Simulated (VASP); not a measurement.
# CdBr2 (R-3m) in VASP: further runs, part 2 of 2

VASP 6.6.1.

## Step 4: Relaxation of the atoms, LDA

INCAR reads:

```
SYSTEM = CdBr2
PREC = Accurate
ENCUT = 520
EDIFF = 1E-6
ISMEAR = 0
SIGMA = 0.02
LREAL = .FALSE.
LASPH = .TRUE.
NELM = 60
ALGO = Normal
ISIF = 2
LWAVE = .FALSE.
LCHARG = .FALSE.
IBRION = 2
NSW = 80
EDIFFG = -0.001
```

KPOINTS reads:

```
regular mesh
0
G
  6 6 6
  0 0 0
```

POSCAR reads:

```
CdBr2
1.0
    1.9585955260      1.1307956550      6.0947656330
   -1.9585955260      1.1307956550      6.0947656330
    0.0000000000     -2.2615913080      6.0947656330
Cd Br
1 2
Direct
    0.0000000000      0.0000000000      0.0000000000
    0.2487406510      0.2487406510      0.2487406510
    0.7512593490      0.7512593490      0.7512593490
```

Potentials or basis: VASP PAW LDA potentials, release 64 (Cd, Br).

Run with:

```bash
cat potpaw_LDA.64/Cd/POTCAR potpaw_LDA.64/Br/POTCAR > POTCAR
mpirun -np 1 vasp_std > vasp.out
```

OUTCAR:

```text
SYSTEM = CdBr2
   PREC = Accurate
   ENCUT = 520
   EDIFF = 1E-6
   ISMEAR = 0
   LREAL = .FALSE.
   LASPH = .TRUE.
   NELM = 60
   ISIF = 2
   IBRION = 2
   NSW = 80
   EDIFFG = -0.001

 ion  position               nearest neighbor table
   1  0.000  0.000  0.000-   3 2.74   2 2.74   3 2.74   3 2.74   2 2.74   2 2.74
   2  0.249  0.249  0.249-   1 2.74   1 2.74   1 2.74
   3  0.751  0.751  0.751-   1 2.74   1 2.74   1 2.74

  LATTYP: Found a trigonal (rhomboedric) cell.
 ALAT       =     6.5008432814
 COS(alpha) =     0.8184567445

  Lattice vectors:

 A1 = (   1.9585955260,   1.1307956550,   6.0947656330)
 A2 = (  -1.9585955260,   1.1307956550,   6.0947656330)
 A3 = (   0.0000000000,  -2.2615913080,   6.0947656330)

Analysis of symmetry for initial positions (statically):
=====================================================================
 Subroutine PRICEL returns:
 Original cell was already a primitive cell.

 Routine SETGRP: Setting up the symmetry group for a
 trigonal (rhombohedral) supercell.

 Subroutine GETGRP returns: Found 12 space group operations
 (whereof 12 operations were pure point group operations)
 out of a pool of 12 trial point group operations.

The static configuration has the point symmetry D_3d.

Analysis of symmetry for dynamics (positions and initial velocities):
=====================================================================
 Subroutine PRICEL returns:
 Original cell was already a primitive cell.

 Routine SETGRP: Setting up the symmetry group for a
 trigonal (rhombohedral) supercell.

 Subroutine GETGRP returns: Found 12 space group operations
 (whereof 12 operations were pure point group operations)
 out of a pool of 12 trial point group operations.

The dynamic configuration has the point symmetry D_3d.

 Subroutine INISYM returns: Found 12 space group operations
 (whereof 12 operations are pure point group operations),
 and found     1 'primitive' translations

----------------------------------------------------------------------------------------

                                     Primitive cell

  volume of cell :      80.9911

  direct lattice vectors                    reciprocal lattice vectors
     1.958595526  1.130795655  6.094765633     0.255284970  0.147388846  0.054691739
    -1.958595526  1.130795655  6.094765633    -0.255284970  0.147388846  0.054691739
     0.000000000 -2.261591308  6.094765633     0.000000000 -0.294777692  0.054691739

  length of vectors
     6.500843281  6.500843281  6.500843281     0.299808396  0.299808396  0.299808396

  position of ions in fractional coordinates (direct lattice)
     0.000000000  0.000000000  0.000000000
     0.248740651  0.248740651  0.248740651
     0.751259349  0.751259349  0.751259349

  ion indices of the primitive-cell ions
   primitive index   ion index
                 1           1
                 2           2
                 3           3

----------------------------------------------------------------------------------------

 KPOINTS: regular mesh

Automatic generation of k-mesh.
[... 46 lines left out ...]
 -0.333333  0.500000  0.166667     12.000000
 [... further k-points ...]
   k-points           NKPTS =     32   k-points in BZ     NKDIM =     32   number of bands    NBANDS=     17
   number of dos      NEDOS =    301   number of ions     NIONS =      3
   total plane-waves  NPLWV = 110592
   dimension x,y,z NGX =    48 NGY =   48 NGZ =   48
   dimension x,y,z NGXF=    96 NGYF=   96 NGZF=   96
   ions per type =               1   2
   NGX,Y,Z   is equivalent  to a cutoff of  12.28, 12.28, 12.28 a.u.
   NGXF,Y,Z  is equivalent  to a cutoff of  24.55, 24.55, 24.55 a.u.
 SYSTEM =  CdBr2
   PREC   = accura    normal or accurate (medium, high low for compatibility)
   ISTART =      0    job   : 0-new  1-cont  2-samecut
   ICHARG =      2    charge: 1-file 2-atom 10-const
   ISPIN  =      1    spin polarized calculation?
   LNONCOLLINEAR =      F non collinear calculations
   LSORBIT =      F    spin-orbit coupling
   LASPH  =      T    aspherical Exc in radial PAW
   ENCUT  =  520.0 eV  38.22 Ry    6.18 a.u.  12.09 12.09 12.09*2*pi/ulx,y,z
   NELM   =     60;   NELMIN=  2; NELMDL= -5     # of ELM steps
   EDIFF  = 0.1E-05   stopping-criterion for ELM
   LREAL  =      F    real-space projection
   EDIFFG = -.1E-02   stopping-criterion for IOM
   NSW    =     80    number of steps for IOM
   IBRION =      2    ionic relax: 0-MD 1-quasi-New 2-CG
   NFREE  =      1    steps in history (QN), initial steepest desc. (CG)
   ISIF   =      2    stress and relaxation
   ISYM   =      2    0-nonsym 1-usesym 2-fastsym
   POTIM  = 0.5000    time-step for ionic-motion
   TEBEG  =    0.0;   TEEND  =   0.0 temperature during run
   PSTRESS=    0.0 pullay stress
   NELECT =      26.0000    total number of electrons
   NUPDOWN=      -1.0000    fix difference up-down
   EMIN   =  10.00;   EMAX   =-10.00  energy-range for DOS
   EFERMI =   0.00;   METHOD = LEGACY
   ISMEAR =     0;   SIGMA  =   0.02  broadening in eV -4-tet -1-fermi 0-gaus
   EFERMI_NEDOS =   21; number of points for ismear=-14 and -15
   IALGO  =     38    algorithm
   IMIX   =      4    mixing-type and parameters
     AMIX     =   0.40;   BMIX     =  1.00
     AMIX_MAG =   1.60;   BMIX_MAG =  1.00
  volume/ion in A,a.u.               =      27.00       182.18
  Fermi-wavevector in a.u.,A,eV,Ry     =   1.120952  2.118292 17.096165  1.256533
  Thomas-Fermi vector in A             =   2.257602
   LORBIT       =      0    0 simple, 1 ext, 2 COOP (PROOUT), +10 PAW based schemes
   GGA     = CA    functional components
   LHFCALC =     F    Hartree Fock is set to
   AEXX    =    0.0000 exact exchange contribution
   IVDW    =     0    specifies the selected vdW correction
   LEPSILON=     F    determine dielectric tensor
   LRPA    =     F    only Hartree local field effects (RPA)
 conjugate gradient relaxation of ions
 non-spin polarized calculation
 Gauss-broadening in eV      SIGMA  =   0.02
  energy-cutoff  :      520.00
  volume of cell :       80.99
 maximum number of plane-waves:      2224
   NGX = 25   NGY = 25   NGZ = 25

--------------------------------------- Ionic step        1  -------------------------------------------

 number of electron      25.9999997 magnetization

 Free energy of the ion-electron system (eV)
  ---------------------------------------------------
  ext. energy  EPLUGINS =         0.00000000
  ---------------------------------------------------
  free energy    TOTEN  =        -8.26888411 eV

  energy without entropy =       -8.26888411  energy(sigma->0) =       -8.26888411

------------------------ aborting loop because EDIFF is reached ----------------------------------------

  FORCE on cell =-STRESS in cart. coord.  units (eV):
  Direction    XX          YY          ZZ          XY          YZ          ZX
  --------------------------------------------------------------------------------------
  -------------------------------------------------------------------------------------
  Total        0.0937742      0.0937742      0.0818412      0.0000000      0.0000000      0.0000000
  in kB        1.8550555      1.8550555      1.6189945      0.0000000      0.0000000      0.0000000
  external PRESSURE =       1.7763685 kB  Pullay stress =       0.0000000 kB
[... 61 lines left out ...]
--------------------------------------- Ionic step        3  -------------------------------------------

 number of electron      25.9999997 magnetization

 Free energy of the ion-electron system (eV)
  ---------------------------------------------------
  ext. energy  EPLUGINS =         0.00000000
  ---------------------------------------------------
  free energy    TOTEN  =        -8.26889544 eV

  energy without entropy =       -8.26889544  energy(sigma->0) =       -8.26889544

 E-fermi :   0.5084     XC(G=0):  -9.4781

 val. band max:        0.3706995697   @ k =  -0.1667   0.1667   0.0000
 cond. band min:       2.9556119548   @ k =   0.0000   0.0000   0.0000
 fundamental gap:      2.5849123851
 Fermi energy:         0.5084003710

 k-point     1 :       0.0000    0.0000    0.0000
  band No.  band energies     occupation
      1     -13.8279      2.00000
      2     -13.0767      2.00000
      3      -6.8296      2.00000
      4      -6.8296      2.00000
      5      -6.6989      2.00000
      6      -6.4727      2.00000
[... 457 lines left out ...]
      4      -6.6384      2.00000
      5      -6.4961      2.00000
      6      -6.4368      2.00000
[... 9 lines left out ...]
     16       7.5989      0.00000
     17       8.3896      0.00000

 [... further k-points ...]

------------------------ aborting loop because EDIFF is reached ----------------------------------------

  FORCE on cell =-STRESS in cart. coord.  units (eV):
  Direction    XX          YY          ZZ          XY          YZ          ZX
  --------------------------------------------------------------------------------------
  -------------------------------------------------------------------------------------
  Total        0.0823073      0.0823073      0.0641750      0.0000000      0.0000000      0.0000000
  in kB        1.6282154      1.6282154      1.2695200      0.0000000      0.0000000      0.0000000
  external PRESSURE =       1.5086502 kB  Pullay stress =       0.0000000 kB
[... 18 lines left out ...]
  FREE ENERGIE OF THE ION-ELECTRON SYSTEM (eV)
  ---------------------------------------------------
  free  energy   TOTEN  =        -8.2688954357 eV

  energy  without entropy=       -8.2688954357  energy(sigma->0) =       -8.26889544

 reached required accuracy - stopping structural energy minimisation
```

OSZICAR:

```text
N       E                     dE             d eps       ncg     rms          rms(c)
DAV:   1     0.183294820742E+03    0.18329E+03   -0.12709E+04  1096   0.137E+03
DAV:   2     0.196823311331E+01   -0.18133E+03   -0.17718E+03  1315   0.308E+02
[... 13 lines left out ...]
DAV:   2    -0.826889032809E+01   -0.17178E-05   -0.19240E-05  1400   0.249E-02    0.467E-03
DAV:   3    -0.826889028166E+01    0.46430E-07   -0.12828E-07   607   0.258E-03
   2 F= -.82688903E+01 E0= -.82688903E+01  d E =-.616754E-05
       N       E                     dE             d eps       ncg     rms          rms(c)
DAV:   1    -0.826888777949E+01    0.25486E-05   -0.23934E-03  1100   0.243E-01    0.253E-02
DAV:   2    -0.826889566188E+01   -0.78824E-05   -0.88032E-05  1409   0.525E-02    0.915E-03
DAV:   3    -0.826889543574E+01    0.22615E-06   -0.59586E-07   848   0.533E-03
   3 F= -.82688954E+01 E0= -.82688954E+01  d E =-.113216E-04
```

CONTCAR:

```text
CdBr2
   1.00000000000000
     1.9585955260000001    1.1307956550000000    6.0947656329999997
    -1.9585955260000001    1.1307956550000000    6.0947656329999997
     0.0000000000000000   -2.2615913079999999    6.0947656329999997
  Cd              Br
     1     2
Direct
     0.0000000000000000    0.0000000000000000    0.0000000000000000
     0.2486669012564839    0.2486669012564839    0.2486669012564839
     0.7513330987435162    0.7513330987435162    0.7513330987435162

  0.00000000E+00  0.00000000E+00  0.00000000E+00
  0.00000000E+00  0.00000000E+00  0.00000000E+00
  0.00000000E+00  0.00000000E+00  0.00000000E+00
```

Run time: 81 s. Hardware: 1 thread of Intel Xeon Platinum 8488C (Sapphire Rapids), shared host; peak memory 0.27 GiB.

Results:

| Quantity | Value |
| --- | --- |
| Free energy | -8.2689 eV |
| Energy gained by relaxing | 0.0 meV/atom |
| Ionic steps | 3 |
| Pressure after relaxing | 0.2 GPa |
| Band gap on the k mesh | 2.58 eV (least direct gap 2.81 eV) |

Final structure:
```xyz
3
Lattice="1.9586 1.1308 6.0948 -1.9586 1.1308 6.0948 0.0000 -2.2616 6.0948" Properties=species:S:1:pos:R:3 pbc="T T T"
Cd    0.0000    0.0000    0.0000
Br    0.0000    0.0000    4.5467
Br    0.0000    0.0000   13.7376
```

Levels at points of the mesh, in eV from the valence-band top:
```tsv
k point	band 11	band 12	band 13	band 14	band 15	band 16
(0.00, 0.00, 0.00)	-0.25	-0.25	-0.23	2.58	4.98	7.75
(0.50, 0.00, 0.00)	-1.54	-1.03	-0.52	4.00	6.13	7.92
(0.50, 0.50, 0.00)	-1.47	-0.13	-0.04	3.13	5.30	7.33
(0.50, 0.50, 0.50)	-0.75	-0.08	-0.08	4.12	5.07	8.07
```

A k mesh can miss the band edges.

## Step 5: The runs side by side

```csv
task,cell,smearing,gap on the mesh (eV),pressure (GPa),largest force (eV/Å)
single point,"as given, atomic positions A",gaussian 0.02 eV,2.61,0.4,0.06
single point,"as given, atomic positions A",gaussian 0.01 eV,2.61,0.4,0.06
relaxation of the atoms,"atoms relaxed, atomic positions B",gaussian 0.02 eV,2.58,0.2,-
```

Alike in all rows: level LDA; potentials or basis VASP PAW LDA potentials, release 64 (Cd, Br); no spin polarisation; k mesh 6 × 6 × 6; cutoff (eV) 520.

Total energies depend on the potentials used, so only differences within one code and one set of settings carry meaning.
